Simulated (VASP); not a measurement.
# CdSe: molecular dynamics with a thermostat, by thermostat

CdSe, F-43m (no. 216), 216 atoms in the cell. PBE, molecular dynamics; PAW potentials Cd, Se (PBE set).

| Thermostat | Mean temperature (K) | Standard error of the mean temperature (K) | Relative fluctuation of the kinetic energy | Canonical value of that fluctuation | Spread of the conserved energy (meV/atom) |
|---|---|---|---|---|---|
| none (NVE) | 345 | 0.1 | – | – | 0.05 |
| Langevin, friction 10/ps | 688 | 1.5 | 0.055 | 0.056 | – |
| Nose-Hoover chain of 5, period 100 steps | 698 | 3.2 | 0.057 | 0.056 | 0.12 |

Limits: the forces come from a machine-learned force field (ML_FF) trained on 24 atoms, 2x2x1 mesh in a run that isn't shown, not from a calculation at each step; rows 2, 3: the nuclei move classically: heat capacities belong near 3 kB/atom at any temperature, so values far from it show a badly sampled run, and the expansion is too large well below the Debye temperature.

## Input of the first row

INCAR:
```
SYSTEM = CdSe
ML_LMLFF = .True.
ML_MODE = run
IBRION = 0
ISYM = 0
ML_OUTBLOCK = 10
TEBEG = 700
TEEND = 700
MDALGO = 1
ANDERSEN_PROB = 0.0
ISIF = 2
NSW = 20000
POTIM = 3.0
RANDOM_SEED = 793596 0 0
```

KPOINTS:
```
k-points
0
Gamma
  1 1 1
```

POSCAR:
```
CdSe
1.0
   18.4216271916      0.0000000000      0.0000000000
    0.0000000000     18.4216271916      0.0000000000
    0.0000000000      0.0000000000     18.4216271916
Cd Se
108 108
Direct
    0.0000000000      0.0000000000      0.0000000000
    0.0000000000      0.0000000000      0.3333333333
    0.0000000000      0.0000000000      0.6666666667
    0.0000000000      0.3333333333      0.0000000000
    0.0000000000      0.3333333333      0.3333333333
    0.0000000000      0.3333333333      0.6666666667
    0.0000000000      0.6666666667      0.0000000000
    0.0000000000      0.6666666667      0.3333333333
    0.0000000000      0.6666666667      0.6666666667
    0.3333333333      0.0000000000      0.0000000000
    0.3333333333      0.0000000000      0.3333333333
    0.3333333333      0.0000000000      0.6666666667
    0.3333333333      0.3333333333      0.0000000000
    0.3333333333      0.3333333333      0.3333333333
    0.3333333333      0.3333333333      0.6666666667
    0.3333333333      0.6666666667      0.0000000000
    0.3333333333      0.6666666667      0.3333333333
    0.3333333333      0.6666666667      0.6666666667
    0.6666666667      0.0000000000      0.0000000000
    0.6666666667      0.0000000000      0.3333333333
    0.6666666667      0.0000000000      0.6666666667
    0.6666666667      0.3333333333      0.0000000000
    0.6666666667      0.3333333333      0.3333333333
    0.6666666667      0.3333333333      0.6666666667
    0.6666666667      0.6666666667      0.0000000000
    0.6666666667      0.6666666667      0.3333333333
    0.6666666667      0.6666666667      0.6666666667
    0.0000000000      0.1666666667      0.1666666667
    0.0000000000      0.1666666667      0.5000000000
    0.0000000000      0.1666666667      0.8333333333
    0.0000000000      0.5000000000      0.1666666667
    0.0000000000      0.5000000000      0.5000000000
    0.0000000000      0.5000000000      0.8333333333
    0.0000000000      0.8333333333      0.1666666667
    0.0000000000      0.8333333333      0.5000000000
    0.0000000000      0.8333333333      0.8333333333
    0.3333333333      0.1666666667      0.1666666667
    0.3333333333      0.1666666667      0.5000000000
    0.3333333333      0.1666666667      0.8333333333
    0.3333333333      0.5000000000      0.1666666667
    0.3333333333      0.5000000000      0.5000000000
    0.3333333333      0.5000000000      0.8333333333
    0.3333333333      0.8333333333      0.1666666667
    0.3333333333      0.8333333333      0.5000000000
    0.3333333333      0.8333333333      0.8333333333
    0.6666666667      0.1666666667      0.1666666667
    0.6666666667      0.1666666667      0.5000000000
    0.6666666667      0.1666666667      0.8333333333
    0.6666666667      0.5000000000      0.1666666667
    0.6666666667      0.5000000000      0.5000000000
    0.6666666667      0.5000000000      0.8333333333
    0.6666666667      0.8333333333      0.1666666667
    0.6666666667      0.8333333333      0.5000000000
    0.6666666667      0.8333333333      0.8333333333
    0.1666666667      0.0000000000      0.1666666667
    0.1666666667      0.0000000000      0.5000000000
    0.1666666667      0.0000000000      0.8333333333
    0.1666666667      0.3333333333      0.1666666667
    0.1666666667      0.3333333333      0.5000000000
    0.1666666667      0.3333333333      0.8333333333
    0.1666666667      0.6666666667      0.1666666667
    0.1666666667      0.6666666667      0.5000000000
    0.1666666667      0.6666666667      0.8333333333
    0.5000000000      0.0000000000      0.1666666667
    0.5000000000      0.0000000000      0.5000000000
    0.5000000000      0.0000000000      0.8333333333
    0.5000000000      0.3333333333      0.1666666667
    0.5000000000      0.3333333333      0.5000000000
    0.5000000000      0.3333333333      0.8333333333
[... 95 lines left out ...]
    0.2500000000      0.0833333333      0.7500000000
    0.2500000000      0.4166666667      0.0833333333
    0.2500000000      0.4166666667      0.4166666667
    0.2500000000      0.4166666667      0.7500000000
    0.2500000000      0.7500000000      0.0833333333
    0.2500000000      0.7500000000      0.4166666667
    0.2500000000      0.7500000000      0.7500000000
    0.5833333333      0.0833333333      0.0833333333
    0.5833333333      0.0833333333      0.4166666667
    0.5833333333      0.0833333333      0.7500000000
    0.5833333333      0.4166666667      0.0833333333
    0.5833333333      0.4166666667      0.4166666667
    0.5833333333      0.4166666667      0.7500000000
    0.5833333333      0.7500000000      0.0833333333
    0.5833333333      0.7500000000      0.4166666667
    0.5833333333      0.7500000000      0.7500000000
    0.9166666667      0.0833333333      0.0833333333
    0.9166666667      0.0833333333      0.4166666667
    0.9166666667      0.0833333333      0.7500000000
    0.9166666667      0.4166666667      0.0833333333
    0.9166666667      0.4166666667      0.4166666667
    0.9166666667      0.4166666667      0.7500000000
    0.9166666667      0.7500000000      0.0833333333
    0.9166666667      0.7500000000      0.4166666667
    0.9166666667      0.7500000000      0.7500000000
    0.2500000000      0.2500000000      0.2500000000
    0.2500000000      0.2500000000      0.5833333333
    0.2500000000      0.2500000000      0.9166666667
    0.2500000000      0.5833333333      0.2500000000
    0.2500000000      0.5833333333      0.5833333333
    0.2500000000      0.5833333333      0.9166666667
    0.2500000000      0.9166666667      0.2500000000
    0.2500000000      0.9166666667      0.5833333333
    0.2500000000      0.9166666667      0.9166666667
    0.5833333333      0.2500000000      0.2500000000
    0.5833333333      0.2500000000      0.5833333333
    0.5833333333      0.2500000000      0.9166666667
    0.5833333333      0.5833333333      0.2500000000
    0.5833333333      0.5833333333      0.5833333333
    0.5833333333      0.5833333333      0.9166666667
    0.5833333333      0.9166666667      0.2500000000
    0.5833333333      0.9166666667      0.5833333333
    0.5833333333      0.9166666667      0.9166666667
    0.9166666667      0.2500000000      0.2500000000
    0.9166666667      0.2500000000      0.5833333333
    0.9166666667      0.2500000000      0.9166666667
    0.9166666667      0.5833333333      0.2500000000
    0.9166666667      0.5833333333      0.5833333333
    0.9166666667      0.5833333333      0.9166666667
    0.9166666667      0.9166666667      0.2500000000
    0.9166666667      0.9166666667      0.5833333333
    0.9166666667      0.9166666667      0.9166666667
```

Commands:
```
cat potpaw_PBE.64/Cd/POTCAR potpaw_PBE.64/Se/POTCAR > POTCAR
cp ../ML_FF ML_FF
mpirun -np 8 vasp_std > vasp.out
```

Changes of the last row against the first:
```
- MDALGO = 1
- ANDERSEN_PROB = 0.0
+ MDALGO = 4
+ NHC_NCHAINS = 5
+ NHC_PERIOD = 100
```

VASP 6.6.1 took 154 s on 8 cores (Intel Xeon Platinum 8259CL @ 2.50GHz (Skylake/Cascade Lake)), a shared host.
